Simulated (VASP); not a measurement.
# Zr7InO16 (a cell with a defect) in VASP: relaxation of the atoms with PBE

Aim: the relaxation of the atoms of Zr7InO16 (a cell with a defect) with PBE.

All numbers are computed with VASP 6.6.1; they aren't measurements. Logs are shortened: lines on timing, memory, paths and dates and some standing lists are left out, and cuts for length are marked.

**1. The cell of the first run**

The cell holds a defect, 24 atoms: a = 7.170 Å, b = 7.170 Å, c = 7.170 Å, α = 60.00°, β = 60.00°, γ = 60.00°.

**2. Relaxation of the atoms, PBE**

Input file INCAR:

```
PREC = Accurate
ENCUT = 520
EDIFF = 1E-7
ISMEAR = -1
SIGMA = 0.01
LREAL = F
LASPH = T
NELM = 120
ALGO = Normal
ISIF = 2
LWAVE = F
LCHARG = F
GGA = PE
IBRION = 2
NSW = 60
EDIFFG = -0.03
NELECT = 194.0
GGA_COMPAT = F
NELMIN = 4
KPAR = 4
```

Input file KPOINTS:

```
regular mesh
0
Gamma
  3 3 3
```

Input file POSCAR:

```
Zr7InO16
1.0
    0.0000000000      5.0700000000      5.0700000000
    5.0700000000      0.0000000000      5.0700000000
    5.0700000000      5.0700000000      0.0000000000
In Zr O
1 7 16
Direct
    0.0000000000      0.0000000000      0.0000000000
    0.0000000000      0.0000000000      0.5000000000
    0.0000000000      0.5000000000      0.0000000000
    0.0000000000      0.5000000000      0.5000000000
    0.5000000000      0.0000000000      0.0000000000
    0.5000000000      0.0000000000      0.5000000000
    0.5000000000      0.5000000000      0.0000000000
    0.5000000000      0.5000000000      0.5000000000
    0.1250000000      0.1250000000      0.1250000000
    0.1250000000      0.1250000000      0.6250000000
    0.1250000000      0.6250000000      0.1250000000
    0.1250000000      0.6250000000      0.6250000000
    0.6250000000      0.1250000000      0.1250000000
    0.6250000000      0.1250000000      0.6250000000
    0.6250000000      0.6250000000      0.1250000000
    0.6250000000      0.6250000000      0.6250000000
    0.3750000000      0.3750000000      0.3750000000
    0.3750000000      0.3750000000      0.8750000000
    0.3750000000      0.8750000000      0.3750000000
    0.3750000000      0.8750000000      0.8750000000
    0.8750000000      0.3750000000      0.3750000000
    0.8750000000      0.3750000000      0.8750000000
    0.8750000000      0.8750000000      0.3750000000
    0.8750000000      0.8750000000      0.8750000000
```

Potentials or basis: VASP PAW PBE potentials, release 64 (In_d, Zr_sv, O).

On the command line:

```bash
cat potpaw_PBE.64/In_d/POTCAR potpaw_PBE.64/Zr_sv/POTCAR potpaw_PBE.64/O/POTCAR > POTCAR
mpirun -np 4 vasp_std > vasp.out
```

OUTCAR:

```text
PREC = Accurate
   ENCUT = 520
   EDIFF = 1E-7
   ISMEAR = -1
   LREAL = F
   LASPH = T
   NELM = 120
   ISIF = 2
   GGA = PE
   IBRION = 2
   NSW = 60
   EDIFFG = -0.03
   NELECT = 194.0
   NELMIN = 4

 ion  position               nearest neighbor table
   1  0.000  0.000  0.000-   9 2.20  10 2.20  11 2.20  13 2.20  20 2.20  22 2.20  23 2.20  24 2.20
                             5 3.59   2 3.59   3 3.59   2 3.59   4 3.59   6 3.59   3 3.59   4 3.59
   2  0.000  0.000  0.500-   9 2.20  10 2.20  12 2.20  14 2.20  19 2.20  21 2.20  23 2.20  24 2.20
                             6 3.59   1 3.59   4 3.59   1 3.59   3 3.59   5 3.59   3 3.59   4 3.59
   3  0.000  0.500  0.000-   9 2.20  11 2.20  12 2.20  15 2.20  18 2.20  21 2.20  22 2.20  24 2.20
                             7 3.59   1 3.59   4 3.59   2 3.59   4 3.59   8 3.59   1 3.59   2 3.59
   4  0.000  0.500  0.500-  10 2.20  11 2.20  12 2.20  16 2.20  17 2.20  21 2.20  22 2.20  23 2.20
                             8 3.59   2 3.59   3 3.59   1 3.59   3 3.59   7 3.59   1 3.59   2 3.59
   5  0.500  0.000  0.000-   9 2.20  13 2.20  14 2.20  15 2.20  18 2.20  19 2.20  20 2.20  24 2.20
                             7 3.59   1 3.59   6 3.59   2 3.59   6 3.59   8 3.59   3 3.59   7 3.59
   6  0.500  0.000  0.500-  10 2.20  13 2.20  14 2.20  16 2.20  17 2.20  19 2.20  20 2.20  23 2.20
                             8 3.59   2 3.59   5 3.59   1 3.59   5 3.59   7 3.59   4 3.59   7 3.59
   7  0.500  0.500  0.000-  11 2.20  13 2.20  15 2.20  16 2.20  17 2.20  18 2.20  20 2.20  22 2.20
                             8 3.59   3 3.59   5 3.59   4 3.59   6 3.59   8 3.59   1 3.59   5 3.59
   8  0.500  0.500  0.500-  12 2.20  14 2.20  15 2.20  16 2.20  17 2.20  18 2.20  19 2.20  21 2.20
                             7 3.59   4 3.59   6 3.59   3 3.59   5 3.59   7 3.59   2 3.59   5 3.59
   9  0.125  0.125  0.125-   1 2.20   2 2.20   3 2.20   5 2.20
  10  0.125  0.125  0.625-   1 2.20   2 2.20   4 2.20   6 2.20
  11  0.125  0.625  0.125-   1 2.20   3 2.20   4 2.20   7 2.20
  12  0.125  0.625  0.625-   2 2.20   3 2.20   4 2.20   8 2.20
  13  0.625  0.125  0.125-   1 2.20   5 2.20   6 2.20   7 2.20
  14  0.625  0.125  0.625-   2 2.20   5 2.20   6 2.20   8 2.20
[... 8 lines left out ...]
  23  0.875  0.875  0.375-   1 2.20   2 2.20   4 2.20   6 2.20
  24  0.875  0.875  0.875-   1 2.20   2 2.20   3 2.20   5 2.20

  LATTYP: Found a face centered cubic cell.
 ALAT       =    10.1400000000

  Lattice vectors:

 A1 = (   0.0000000000,   5.0700000000,   5.0700000000)
 A2 = (   5.0700000000,   0.0000000000,   5.0700000000)
 A3 = (   5.0700000000,   5.0700000000,   0.0000000000)

Analysis of symmetry for initial positions (statically):
=====================================================================
 Subroutine PRICEL returns:
 Original cell was already a primitive cell.

 Routine SETGRP: Setting up the symmetry group for a
 face centered cubic supercell.

 Subroutine GETGRP returns: Found 48 space group operations
 (whereof 48 operations were pure point group operations)
 out of a pool of 48 trial point group operations.

The static configuration has the point symmetry O_h .

Analysis of symmetry for dynamics (positions and initial velocities):
=====================================================================
 Subroutine PRICEL returns:
 Original cell was already a primitive cell.

 Routine SETGRP: Setting up the symmetry group for a
 face centered cubic supercell.

 Subroutine GETGRP returns: Found 48 space group operations
 (whereof 48 operations were pure point group operations)
 out of a pool of 48 trial point group operations.

The dynamic configuration has the point symmetry O_h .

 Subroutine INISYM returns: Found 48 space group operations
 (whereof 48 operations are pure point group operations),
 and found     1 'primitive' translations

----------------------------------------------------------------------------------------

                                     Primitive cell

  volume of cell :     260.6477

  direct lattice vectors                    reciprocal lattice vectors
     0.000000000  5.070000000  5.070000000    -0.098619329  0.098619329  0.098619329
     5.070000000  0.000000000  5.070000000     0.098619329 -0.098619329  0.098619329
     5.070000000  5.070000000  0.000000000     0.098619329  0.098619329 -0.098619329

  length of vectors
     7.170062761  7.170062761  7.170062761     0.170813689  0.170813689  0.170813689

  position of ions in fractional coordinates (direct lattice)
     0.000000000  0.000000000  0.000000000
     0.000000000  0.000000000  0.500000000
     0.000000000  0.500000000  0.000000000
     0.000000000  0.500000000  0.500000000
     0.500000000  0.000000000  0.000000000
     0.500000000  0.000000000  0.500000000
[... 16 lines left out ...]
     0.875000000  0.875000000  0.375000000
     0.875000000  0.875000000  0.875000000

  ion indices of the primitive-cell ions
   primitive index   ion index
                 1           1
                 2           2
                 3           3
                 4           4
                 5           5
                 6           6
[... 16 lines left out ...]
                23          23
                24          24

----------------------------------------------------------------------------------------

 KPOINTS: regular mesh

Automatic generation of k-mesh.
 Grid dimensions read from file:
 generate k-points for:    3    3    3

 Generating k-lattice:

  Cartesian coordinates                     Fractional coordinates (reciprocal lattice)
    -0.032873110  0.032873110  0.032873110     0.333333333  0.000000000  0.000000000
     0.032873110 -0.032873110  0.032873110     0.000000000  0.333333333  0.000000000
     0.032873110  0.032873110 -0.032873110     0.000000000  0.000000000  0.333333333

  Length of vectors
     0.056937896  0.056937896  0.056937896

  Shift w.r.t. Gamma in fractional coordinates (k-lattice)
     0.000000000  0.000000000  0.000000000

 Subroutine IBZKPT returns following result:
 ===========================================

 Found      4 irreducible k-points:

 Following reciprocal coordinates:
            Coordinates               Weight
  0.000000  0.000000  0.000000      1.000000
  0.333333  0.000000  0.000000      8.000000
  0.333333  0.333333  0.000000      6.000000
 -0.333333  0.333333  0.000000     12.000000
   k-points           NKPTS =      4   k-points in BZ     NKDIM =      4   number of bands    NBANDS=    116
   number of dos      NEDOS =    301   number of ions     NIONS =     24
   total plane-waves  NPLWV = 157464
   dimension x,y,z NGX =    54 NGY =   54 NGZ =   54
   dimension x,y,z NGXF=   108 NGYF=  108 NGZF=  108
   ions per type =               1   7  16
   NGX,Y,Z   is equivalent  to a cutoff of  12.52, 12.52, 12.52 a.u.
   NGXF,Y,Z  is equivalent  to a cutoff of  25.04, 25.04, 25.04 a.u.
 SYSTEM =  unknown system
   PREC   = accura    normal or accurate (medium, high low for compatibility)
   ISTART =      0    job   : 0-new  1-cont  2-samecut
   ICHARG =      2    charge: 1-file 2-atom 10-const
   ISPIN  =      1    spin polarized calculation?
   LNONCOLLINEAR =      F non collinear calculations
   LSORBIT =      F    spin-orbit coupling
   LASPH  =      T    aspherical Exc in radial PAW
   ENCUT  =  520.0 eV  38.22 Ry    6.18 a.u.  13.33 13.33 13.33*2*pi/ulx,y,z
   NELM   =    120;   NELMIN=  4; NELMDL= -5     # of ELM steps
   EDIFF  = 0.1E-06   stopping-criterion for ELM
   LREAL  =      F    real-space projection
   EDIFFG = -.3E-01   stopping-criterion for IOM
   NSW    =     60    number of steps for IOM
   IBRION =      2    ionic relax: 0-MD 1-quasi-New 2-CG
   NFREE  =      1    steps in history (QN), initial steepest desc. (CG)
   ISIF   =      2    stress and relaxation
   ISYM   =      2    0-nonsym 1-usesym 2-fastsym
   POTIM  = 0.5000    time-step for ionic-motion
   TEBEG  =    0.0;   TEEND  =   0.0 temperature during run
   PSTRESS=    0.0 pullay stress
   NELECT =     194.0000    total number of electrons
   NUPDOWN=      -1.0000    fix difference up-down
   EMIN   =  10.00;   EMAX   =-10.00  energy-range for DOS
   EFERMI =   0.00;   METHOD = LEGACY
   ISMEAR =    -1;   SIGMA  =   0.01  broadening in eV -4-tet -1-fermi 0-gaus
   EFERMI_NEDOS =   21; number of points for ismear=-14 and -15
   IALGO  =     38    algorithm
   IMIX   =      4    mixing-type and parameters
     AMIX     =   0.40;   BMIX     =  1.00
     AMIX_MAG =   1.60;   BMIX_MAG =  1.00
  volume/ion in A,a.u.               =      10.86        73.29
  Fermi-wavevector in a.u.,A,eV,Ry     =   1.483625  2.803645 29.948367  2.201143
  Thomas-Fermi vector in A             =   2.597263
   LORBIT       =      0    0 simple, 1 ext, 2 COOP (PROOUT), +10 PAW based schemes
   GGA     = PE    functional components
   LHFCALC =     F    Hartree Fock is set to
   AEXX    =    0.0000 exact exchange contribution
   IVDW    =     0    specifies the selected vdW correction
   LEPSILON=     F    determine dielectric tensor
   LRPA    =     F    only Hartree local field effects (RPA)
 conjugate gradient relaxation of ions
 non-spin polarized calculation
  energy-cutoff  :      520.00
  volume of cell :      260.65
 maximum number of plane-waves:      7036
 NGX is ok and might be reduce to    54
   NGX = 27   NGY = 27   NGZ = 27

--------------------------------------- Ionic step        1  -------------------------------------------

 number of electron     193.9999928 magnetization

 Free energy of the ion-electron system (eV)
  ---------------------------------------------------
  ext. energy  EPLUGINS =         0.00000000
  ---------------------------------------------------
  free energy    TOTEN  =      -207.10517523 eV

  energy without entropy =     -207.10517523  energy(sigma->0) =     -207.10517523

------------------------ aborting loop because EDIFF is reached ----------------------------------------

  FORCE on cell =-STRESS in cart. coord.  units (eV):
  Direction    XX          YY          ZZ          XY          YZ          ZX
  --------------------------------------------------------------------------------------
  -------------------------------------------------------------------------------------
  Total       27.5629352     27.5629352     27.5629352      0.0000000     -0.0000000      0.0000000
  in kB      169.4268251    169.4268251    169.4268251      0.0000000     -0.0000000      0.0000000
  external PRESSURE =     169.4268251 kB  Pullay stress =       0.0000000 kB
[... 217 lines left out ...]
  energy  without entropy=     -207.3521125146  energy(sigma->0) =     -207.35211251

--------------------------------------- Ionic step        5  -------------------------------------------

 number of electron     193.9999978 magnetization

 Free energy of the ion-electron system (eV)
  ---------------------------------------------------
  ext. energy  EPLUGINS =         0.00000000
  ---------------------------------------------------
  free energy    TOTEN  =      -207.35243090 eV

  energy without entropy =     -207.35243090  energy(sigma->0) =     -207.35243090

 E-fermi :   7.8041     XC(G=0): -11.8772

 val. band max:        7.4348954028   @ k =   0.0000   0.0000   0.0000
 cond. band min:      10.0768477266   @ k =   0.0000   0.0000   0.0000
 fundamental gap:      2.6419523238
 Fermi energy:         7.8040500236

 k-point     1 :       0.0000    0.0000    0.0000
  band No.  band energies     occupation
      1     -40.7133      2.00000
      2     -40.6748      2.00000
      3     -40.6748      2.00000
      4     -40.6748      2.00000
      5     -40.6580      2.00000
      6     -40.6580      2.00000
[... 437 lines left out ...]
    108      11.7709      0.00000
    109      11.7825      0.00000
 [bands above 109 left out]

------------------------ aborting loop because EDIFF is reached ----------------------------------------

  FORCE on cell =-STRESS in cart. coord.  units (eV):
  Direction    XX          YY          ZZ          XY          YZ          ZX
  --------------------------------------------------------------------------------------
  -------------------------------------------------------------------------------------
  Total       28.2430784     28.2430784     28.2430784      0.0000000      0.0000000      0.0000000
  in kB      173.6076027    173.6076027    173.6076027      0.0000000      0.0000000      0.0000000
  external PRESSURE =     173.6076027 kB  Pullay stress =       0.0000000 kB
[... 39 lines left out ...]
  FREE ENERGIE OF THE ION-ELECTRON SYSTEM (eV)
  ---------------------------------------------------
  free  energy   TOTEN  =      -207.3524308974 eV

  energy  without entropy=     -207.3524308974  energy(sigma->0) =     -207.35243090

 reached required accuracy - stopping structural energy minimisation
```

Run time: 5.9 min. Hardware: 4 MPI ranks of Intel Xeon Platinum 8375C at 2.90GHz (Ice Lake), shared host; peak memory 0.48 GiB.

Results:

```yaml
Free_energy: -207.3524 eV
Energy_gained_by_relaxing: 10.3 meV/atom
Ionic_steps: 5
```

The path:
```
step  energy change (eV)  largest force (eV/Å)  pressure (GPa)
   1              0.0000                1.0838           16.94
   2             -0.2428                0.1607           17.32
   3             -0.2433                0.1568           17.36
   4             -0.2469                0.0446           17.36
   5             -0.2473                0.0011           17.36
```

Final structure:
```cif
data_structure
_symmetry_space_group_name_H-M 'P 1'
_symmetry_Int_Tables_number 1
_cell_length_a 7.1701
_cell_length_b 7.1701
_cell_length_c 7.1701
_cell_angle_alpha 60.000
_cell_angle_beta 60.000
_cell_angle_gamma 60.000
_cell_volume 260.65
loop_
_atom_site_label
_atom_site_type_symbol
_atom_site_fract_x
_atom_site_fract_y
_atom_site_fract_z
_atom_site_occupancy
In1 In 0.00000 0.00000 0.00000 1
Zr1 Zr 0.00000 0.00000 0.50000 1
Zr2 Zr 0.00000 0.50000 0.00000 1
Zr3 Zr 0.00000 0.50000 0.50000 1
Zr4 Zr 0.50000 0.00000 0.00000 1
Zr5 Zr 0.50000 0.00000 0.50000 1
Zr6 Zr 0.50000 0.50000 0.00000 1
Zr7 Zr 0.50000 0.50000 0.50000 1
O1 O 0.12810 0.12810 0.12810 1
O2 O 0.12810 0.12810 0.61569 1
O3 O 0.12810 0.61569 0.12810 1
O4 O 0.12811 0.62396 0.62396 1
O5 O 0.61569 0.12810 0.12810 1
O6 O 0.62396 0.12811 0.62396 1
O7 O 0.62396 0.62396 0.12811 1
O8 O 0.62396 0.62396 0.62396 1
O9 O 0.37604 0.37604 0.37604 1
O10 O 0.37604 0.37604 0.87189 1
O11 O 0.37604 0.87189 0.37604 1
O12 O 0.38431 0.87190 0.87190 1
O13 O 0.87189 0.37604 0.37604 1
O14 O 0.87190 0.38431 0.87190 1
O15 O 0.87190 0.87190 0.38431 1
O16 O 0.87190 0.87190 0.87190 1
```

Caveat: the cell carries a net charge on a neutralising background, which shifts energy and pressure; the cell is charged against a uniform background, so pressure and absolute levels hang on convention; spin-orbit coupling is left out, which moves the levels of the heavy elements.
